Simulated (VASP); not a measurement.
# La2YC6 in VASP: further runs

La2YC6 is run at these levels: PBEsol; tasks: single point.

Program: VASP 6.6.1. These are calculated values, not measurements. Logs are shortened: lines on timing, memory, paths and dates and some standing lists are left out, and cuts for length are marked.

### Step 1. The cell of the first run

The cell holds a disordered packing, 18 atoms: a = 6.833 Å, b = 6.833 Å, c = 6.833 Å, α = 90.00°, β = 90.00°, γ = 90.00°.

### Step 2. Single point, PBEsol

File INCAR:

```
PREC     = Accurate       # precision mode
ENCUT    = 520            # plane-wave cutoff, eV
EDIFF    = 1E-6           # SCF threshold, eV
ISMEAR   = 0              # smearing method
SIGMA    = 0.1            # smearing width, eV
LREAL    = F              # projectors in reciprocal space
LASPH    = T              # aspherical terms in the spheres
NELM     = 200            # most SCF steps
ALGO     = Normal         # electronic algorithm
ISIF     = 2              # what is computed and relaxed
LWAVE    = F              # write WAVECAR
LCHARG   = F              # write CHGCAR
GGA      = PS             # functional
NBANDS   = 72             # bands
GGA_COMPAT= F            
LMAXMIX  = 6              # l up to which the mixer works
```

File KPOINTS:

```
regular mesh
0
Gamma
  1 1 1
```

File POSCAR:

```
La2YC6
1.0
    6.8332322958      0.0000000000      0.0000000000
    0.0000000000      6.8332322958      0.0000000000
    0.0000000000      0.0000000000      6.8332322958
C La Y
12 4 2
Direct
    0.8388475251      0.8665790571      0.4503902204
    0.8347393668      0.0505437229      0.5085199580
    0.6198296526      0.6347094336      0.2149044459
    0.8004744699      0.8079498488      0.9171404877
    0.8891221222      0.2872299543      0.0850380866
    0.7111499785      0.7078872473      0.4530620160
    0.4380721846      0.4156925854      0.8740478505
    0.6632458555      0.7141222175      0.0509744122
    0.4099925012      0.2410136124      0.9316699220
    0.9892210168      0.3714956393     -0.0423282844
    0.2876040086      0.3134169756      0.5128476317
    0.0957797089      0.3431655618      0.5130994891
    0.0942022709      0.6180204063      0.7264986444
    0.2567677966      0.5620821646      0.1928945107
    0.0992648824      0.0709918790      0.8043464296
    0.7297331313      0.3718257905      0.5570691636
    0.6325561335      0.0411954384      0.1451357069
    0.5524517295      0.8531000773      0.7144981743
```

Potentials or basis: VASP PAW PBE potentials, release 64 (C, La, Y_sv).

Run with:

```bash
> cat potpaw_PBE.64/C/POTCAR potpaw_PBE.64/La/POTCAR potpaw_PBE.64/Y_sv/POTCAR > POTCAR
> mpirun -np 1 vasp_gam > vasp.out
```

OUTCAR:

```text
PREC = Accurate
   ENCUT = 520
   EDIFF = 1E-6
   ISMEAR = 0
   LREAL = F
   LASPH = T
   NELM = 200
   ISIF = 2
   GGA = PS

 ion  position               nearest neighbor table
   1  0.839  0.867  0.450-   2 1.32   6 1.39  18 2.66  17 2.79
   2  0.835  0.051  0.509-   1 1.32  16 2.33  15 2.72  18 2.74  17 2.84
   3  0.620  0.635  0.215-   8 1.28   6 1.81  14 2.53  17 2.82
   4  0.800  0.808  0.917-   8 1.46  18 2.21  17 2.51  13 2.72  15 2.83
   5  0.889  0.287  0.085-  10 1.25  17 2.46  15 2.81
   6  0.711  0.708  0.453-   1 1.39   3 1.81  18 2.31  16 2.41  17 3.15
   7  0.438  0.416  0.874-   9 1.27  14 2.70
   8  0.663  0.714  0.051-   3 1.28   4 1.46  17 2.34  18 2.60
   9  0.410  0.241  0.932-   7 1.27  17 2.51  15 2.57  18 3.19
  10  0.989  0.371  0.958-   5 1.25  13 2.42  15 2.42  14 2.76
  11  0.288  0.313  0.513-  12 1.33  14 2.78  13 2.87
  12  0.096  0.343  0.513-  11 1.33  13 2.38  16 2.53  15 2.72  14 2.87
  13  0.094  0.618  0.726-  12 2.38  10 2.42   4 2.72  11 2.87  15 3.14  16 3.22  14 3.40  18 3.52

  14  0.257  0.562  0.193-   3 2.53   7 2.70  10 2.76  11 2.78  12 2.87  13 3.40
  15  0.099  0.071  0.804-  10 2.42   9 2.57   2 2.72  12 2.72   5 2.81   4 2.83  13 3.14  18 3.49
                            16 3.67  17 3.95
  16  0.730  0.372  0.557-   2 2.33   6 2.41  12 2.53  13 3.22  18 3.67  15 3.67  17 3.67  18 3.90

  17  0.633  0.041  0.145-   8 2.34   5 2.46   4 2.51   9 2.51   1 2.79   3 2.82   2 2.84   6 3.15
                            18 3.26  16 3.67  15 3.95  18 4.13
  18  0.552  0.853  0.714-   4 2.21   6 2.31   8 2.60   1 2.66   2 2.74   9 3.19  17 3.26  15 3.49
                            13 3.52  16 3.67  16 3.90  17 4.13

  LATTYP: Found a simple cubic cell.
 ALAT       =     6.8332322958

  Lattice vectors:

 A1 = (   6.8332322958,   0.0000000000,   0.0000000000)
 A2 = (   0.0000000000,   6.8332322958,   0.0000000000)
 A3 = (   0.0000000000,   0.0000000000,   6.8332322958)

Analysis of symmetry for initial positions (statically):
=====================================================================
 Subroutine PRICEL returns:
 Original cell was already a primitive cell.

 Routine SETGRP: Setting up the symmetry group for a
 simple cubic supercell.

 Subroutine GETGRP returns: Found  1 space group operations
 (whereof  1 operations were pure point group operations)
 out of a pool of 48 trial point group operations.

The static configuration has the point symmetry C_1 .

Analysis of symmetry for dynamics (positions and initial velocities):
=====================================================================
 Subroutine PRICEL returns:
 Original cell was already a primitive cell.

 Routine SETGRP: Setting up the symmetry group for a
 simple cubic supercell.

 Subroutine GETGRP returns: Found  1 space group operations
 (whereof  1 operations were pure point group operations)
 out of a pool of 48 trial point group operations.

The dynamic configuration has the point symmetry C_1 .

 Subroutine INISYM returns: Found  1 space group operations
 (whereof  1 operations are pure point group operations),
 and found     1 'primitive' translations

----------------------------------------------------------------------------------------

                                     Primitive cell

  volume of cell :     319.0646

  direct lattice vectors                    reciprocal lattice vectors
     6.833232296  0.000000000  0.000000000     0.146343627  0.000000000  0.000000000
     0.000000000  6.833232296  0.000000000     0.000000000  0.146343627  0.000000000
     0.000000000  0.000000000  6.833232296     0.000000000  0.000000000  0.146343627

  length of vectors
     6.833232296  6.833232296  6.833232296     0.146343627  0.146343627  0.146343627

  position of ions in fractional coordinates (direct lattice)
     0.838847525  0.866579057  0.450390220
     0.834739367  0.050543723  0.508519958
     0.619829653  0.634709434  0.214904446
     0.800474470  0.807949849  0.917140488
     0.889122122  0.287229954  0.085038087
     0.711149979  0.707887247  0.453062016
[... 10 lines left out ...]
     0.632556134  0.041195438  0.145135707
     0.552451729  0.853100077  0.714498174

  ion indices of the primitive-cell ions
   primitive index   ion index
                 1           1
                 2           2
                 3           3
                 4           4
                 5           5
                 6           6
[... 10 lines left out ...]
                17          17
                18          18

----------------------------------------------------------------------------------------

 KPOINTS: regular mesh

Automatic generation of k-mesh.
 Grid dimensions read from file:
 generate k-points for:    1    1    1

 Generating k-lattice:

  Cartesian coordinates                     Fractional coordinates (reciprocal lattice)
     0.146343627  0.000000000  0.000000000     1.000000000  0.000000000  0.000000000
     0.000000000  0.146343627  0.000000000     0.000000000  1.000000000  0.000000000
     0.000000000  0.000000000  0.146343627     0.000000000  0.000000000  1.000000000

  Length of vectors
     0.146343627  0.146343627  0.146343627

  Shift w.r.t. Gamma in fractional coordinates (k-lattice)
     0.000000000  0.000000000  0.000000000

 Subroutine IBZKPT returns following result:
 ===========================================

 Found      1 irreducible k-points:

 Following reciprocal coordinates:
            Coordinates               Weight
  0.000000  0.000000  0.000000      1.000000
   k-points           NKPTS =      1   k-points in BZ     NKDIM =      1   number of bands    NBANDS=     72
   number of dos      NEDOS =    301   number of ions     NIONS =     18
   total plane-waves  NPLWV = 157464
   dimension x,y,z NGX =    54 NGY =   54 NGZ =   54
   dimension x,y,z NGXF=   108 NGYF=  108 NGZF=  108
   ions per type =              12   4   2
   NGX,Y,Z   is equivalent  to a cutoff of  13.14, 13.14, 13.14 a.u.
   NGXF,Y,Z  is equivalent  to a cutoff of  26.28, 26.28, 26.28 a.u.
 SYSTEM =  unknown system
   PREC   = accura    normal or accurate (medium, high low for compatibility)
   ISTART =      0    job   : 0-new  1-cont  2-samecut
   ICHARG =      2    charge: 1-file 2-atom 10-const
   ISPIN  =      1    spin polarized calculation?
   LNONCOLLINEAR =      F non collinear calculations
   LSORBIT =      F    spin-orbit coupling
   LASPH  =      T    aspherical Exc in radial PAW
   ENCUT  =  520.0 eV  38.22 Ry    6.18 a.u.  12.71 12.71 12.71*2*pi/ulx,y,z
   NELM   =    200;   NELMIN=  2; NELMDL= -5     # of ELM steps
   EDIFF  = 0.1E-05   stopping-criterion for ELM
   LREAL  =      F    real-space projection
   EDIFFG = 0.1E-04   stopping-criterion for IOM
   NSW    =      0    number of steps for IOM
   IBRION =     -1    ionic relax: 0-MD 1-quasi-New 2-CG
   NFREE  =      0    steps in history (QN), initial steepest desc. (CG)
   ISIF   =      2    stress and relaxation
   ISYM   =      2    0-nonsym 1-usesym 2-fastsym
   POTIM  = 0.5000    time-step for ionic-motion
   TEBEG  =    0.0;   TEEND  =   0.0 temperature during run
   PSTRESS=    0.0 pullay stress
   NELECT =     114.0000    total number of electrons
   NUPDOWN=      -1.0000    fix difference up-down
   EMIN   =  10.00;   EMAX   =-10.00  energy-range for DOS
   EFERMI =   0.00;   METHOD = LEGACY
   ISMEAR =     0;   SIGMA  =   0.10  broadening in eV -4-tet -1-fermi 0-gaus
   EFERMI_NEDOS =   21; number of points for ismear=-14 and -15
   IALGO  =     38    algorithm
   IMIX   =      4    mixing-type and parameters
     AMIX     =   0.40;   BMIX     =  1.00
     AMIX_MAG =   1.60;   BMIX_MAG =  1.00
  volume/ion in A,a.u.               =      17.73       119.62
  Fermi-wavevector in a.u.,A,eV,Ry     =   1.161672  2.195242 18.360821  1.349482
  Thomas-Fermi vector in A             =   2.298242
   LORBIT       =      0    0 simple, 1 ext, 2 COOP (PROOUT), +10 PAW based schemes
   GGA     = PS    functional components
   LHFCALC =     F    Hartree Fock is set to
   AEXX    =    0.0000 exact exchange contribution
   IVDW    =     0    specifies the selected vdW correction
   LEPSILON=     F    determine dielectric tensor
   LRPA    =     F    only Hartree local field effects (RPA)
 non-spin polarized calculation
 Gauss-broadening in eV      SIGMA  =   0.10
  energy-cutoff  :      520.00
  volume of cell :      319.06
 maximum number of plane-waves:      4301
 NGX is ok and might be reduce to    50
   NGX = 25   NGY = 25   NGZ = 25

 number of electron     113.9999999 magnetization

 Free energy of the ion-electron system (eV)
  ---------------------------------------------------
  ext. energy  EPLUGINS =         0.00000000
  ---------------------------------------------------
  free energy    TOTEN  =      -142.71803458 eV

  energy without entropy =     -142.71789533  energy(sigma->0) =     -142.71796496

 E-fermi :   5.6543     XC(G=0):  -9.8736

 val. band max:        5.3955463281   @ k =   0.0000   0.0000   0.0000
 cond. band min:       5.9131340319   @ k =   0.0000   0.0000   0.0000
 fundamental gap:      0.5175877038
 Fermi energy:         5.6543401708

 k-point     1 :       0.0000    0.0000    0.0000
  band No.  band energies     occupation
      1     -37.2375      2.00000
      2     -36.8154      2.00000
      3     -27.4265      2.00000
      4     -26.9674      2.00000
      5     -26.6959      2.00000
      6     -26.4312      2.00000
[... 61 lines left out ...]
     68       7.3212      0.00000
     69       7.4113      0.00000
 [bands above 69 left out]

------------------------ aborting loop because EDIFF is reached ----------------------------------------

  FORCE on cell =-STRESS in cart. coord.  units (eV):
  Direction    XX          YY          ZZ          XY          YZ          ZX
  --------------------------------------------------------------------------------------
  -------------------------------------------------------------------------------------
  Total      -11.8006653      5.3377626      5.1087643      0.8447876      6.4366307      4.1842403
  in kB      -59.2568443     26.8034861     25.6535749      4.2420867     32.3214340     21.0110931
  external PRESSURE =      -2.2665945 kB  Pullay stress =       0.0000000 kB

 VOLUME and BASIS-vectors are now :
 -----------------------------------------------------------------------------
  energy-cutoff  :      520.00
  volume of cell :      319.06
      direct lattice vectors                 reciprocal lattice vectors
     6.833232296  0.000000000  0.000000000     0.146343627  0.000000000  0.000000000
     0.000000000  6.833232296  0.000000000     0.000000000  0.146343627  0.000000000
     0.000000000  0.000000000  6.833232296     0.000000000  0.000000000  0.146343627

 POSITION                                       TOTAL-FORCE (eV/Angst)
 -----------------------------------------------------------------------------------
      5.73204      5.92154      3.07762        -2.217486     -1.228314      0.624656
      5.70397      0.34538      3.47484         0.154767      0.305303      0.479792
      4.23544      4.33712      1.46849        -1.792796     -1.025699      4.506146
      5.46983      5.52091      6.26703        -0.609396     -0.182263      1.987680
      6.07558      1.96271      0.58108        -1.961966     -1.624986      1.167324
      4.85945      4.83716      3.09588         1.765592      0.311738     -2.813206
[... 10 lines left out ...]
      4.32240      0.28150      0.99175         0.872010     -0.129380      0.888946
      3.77503      5.82943      4.88233         0.787900     -0.383885     -0.387744
 -----------------------------------------------------------------------------------
    total drift:                               -0.001480     -0.000086      0.001106

  FREE ENERGIE OF THE ION-ELECTRON SYSTEM (eV)
  ---------------------------------------------------
  free  energy   TOTEN  =      -142.7180345818 eV

  energy  without entropy=     -142.7178953301  energy(sigma->0) =     -142.71796496
```

Wall time 3 min (1 thread of Intel Xeon 8481C, shared host); peak memory 0.39 GiB.

Results:

```
Free energy   : -142.7180 eV
Pressure      : -0.2 GPa
Largest force : 5.054 eV/Å
```

Forces on the atoms (eV/Å):
```
C   -2.217 -1.228  0.625
C    0.155  0.305  0.480
C   -1.793 -1.026  4.506
C   -0.609 -0.182  1.988
C   -1.962 -1.625  1.167
C    1.766  0.312 -2.813
C   -0.421  0.385 -0.712
C    2.958  1.553 -3.793
C    1.604  0.143  0.304
C    1.055  1.374 -0.501
C   -0.822  0.278 -0.851
C    1.819 -0.498 -1.154
La  -0.063  1.044  1.247
La   0.314  0.184  0.336
La  -1.411 -0.472 -0.361
La  -2.033 -0.033 -0.969
Y    0.872 -0.129  0.889
Y    0.788 -0.384 -0.388
```

Caveat: the k points lie up to 0.92 Å⁻¹ apart, too coarse for converged energies, forces and pressures; the PAW data sets were made with another functional, which shifts forces and pressure a little; spin-orbit coupling is left out, which moves the levels of the heavy elements.

### Step 3. Single point, PBEsol

File INCAR:

```
PREC     = Accurate       # precision mode
ENCUT    = 520            # plane-wave cutoff, eV
EDIFF    = 1E-6           # SCF threshold, eV
ISMEAR   = 0              # smearing method
SIGMA    = 0.1            # smearing width, eV
LREAL    = False          # projectors in reciprocal space
LASPH    = True           # aspherical terms in the spheres
NELM     = 200            # most SCF steps
ALGO     = Normal         # electronic algorithm
ISIF     = 2              # what is computed and relaxed
LWAVE    = False          # write WAVECAR
LCHARG   = False          # write CHGCAR
GGA      = PS             # functional
NBANDS   = 72             # bands
GGA_COMPAT= False        
LMAXMIX  = 6              # l up to which the mixer works
```

File KPOINTS:

```
Automatic mesh
0
Gamma
  1 1 1
```

File POSCAR:

```
La2YC6
1.0
    6.8332322958      0.0000000000      0.0000000000
    0.0000000000      6.8332322958      0.0000000000
    0.0000000000      0.0000000000      6.8332322958
C La Y
12 4 2
Direct
    0.8891648545      0.9063643283      0.5836229221
    0.7575731039     -0.0016680247      0.4936684213
    0.7492034192      0.7914389217      0.3667943502
    0.8944443472      0.8153011282      0.0057543778
    0.8924774888      0.3872463112      0.2353969440
    0.8544378044      0.6853094988      0.5288612831
    0.4341236872      0.4905526192      0.9387576365
    0.7729131356      0.8139508155      0.1696956798
    0.3699711777      0.3216122188     -0.0349048576
   -0.0658407296      0.2645945464      0.0956431703
    0.3812062707      0.1944554118      0.5536229176
    0.2772916122      0.3669642552      0.5854555834
    0.0695309305      0.6162928198      0.7553191194
    0.2505379484      0.5210674606      0.2735747768
    0.1476375976      0.0572701151      0.8283327355
    0.6678382649      0.3505440612      0.5821900717
    0.6161979891      0.1029736689      0.1707357440
    0.5223946509      0.7667879231      0.7291351712
```

Potentials or basis: VASP PAW PBE potentials, release 64 (C, La, Y_sv).

Run with:

```bash
> cat potpaw_PBE.64/C/POTCAR potpaw_PBE.64/La/POTCAR potpaw_PBE.64/Y_sv/POTCAR > POTCAR
> mpirun -np 1 vasp_gam > vasp.out
```

Wall time 2 min (1 thread of Intel Xeon 8481C, shared host); peak memory 0.4 GiB.

The run converged. Its results:

```
Free energy   : -140.1708 eV
Pressure      : 1.7 GPa
Largest force : 8.454 eV/Å
```

Forces on the atoms (eV/Å):
```
C    5.101 -4.386  5.120
C   -5.519  2.371 -4.683
C   -1.286  0.542  1.156
C   -3.114  0.412  2.977
C   -0.574 -2.167 -1.340
C   -1.518  1.625 -2.991
C    1.240  3.008 -0.954
C    3.225 -1.852 -4.226
C    0.020 -3.045  1.565
C    0.041  1.567  0.827
C   -1.983  1.739 -0.735
C    0.370 -2.925 -0.934
La   1.545 -0.466  2.611
La  -0.816  0.189 -0.190
La  -1.551  1.741  0.173
La   2.590  0.305  1.270
Y   -0.163  0.197  0.812
Y    2.392  1.146 -0.458
```

Stress tensor (GPa, compression positive):
```
 1.09 -0.71  6.05
-0.71  2.56  4.46
 6.05  4.46  1.33
```

Levels at points of the mesh, in eV from the Fermi level:
```tsv
k point	band 54	band 55	band 56	band 57	band 58	band 59	band 60	band 61
(0.00, 0.00, 0.00)	-1.05	-0.64	-0.59	-0.20	0.20	0.46	0.69	0.97
```

Caveat: the k points lie up to 0.92 Å⁻¹ apart, too coarse for converged energies, forces and pressures; the PAW data sets were made with another functional, which shifts forces and pressure a little; spin-orbit coupling is left out, which moves the levels of the heavy elements.

[end of part 1 of 2]
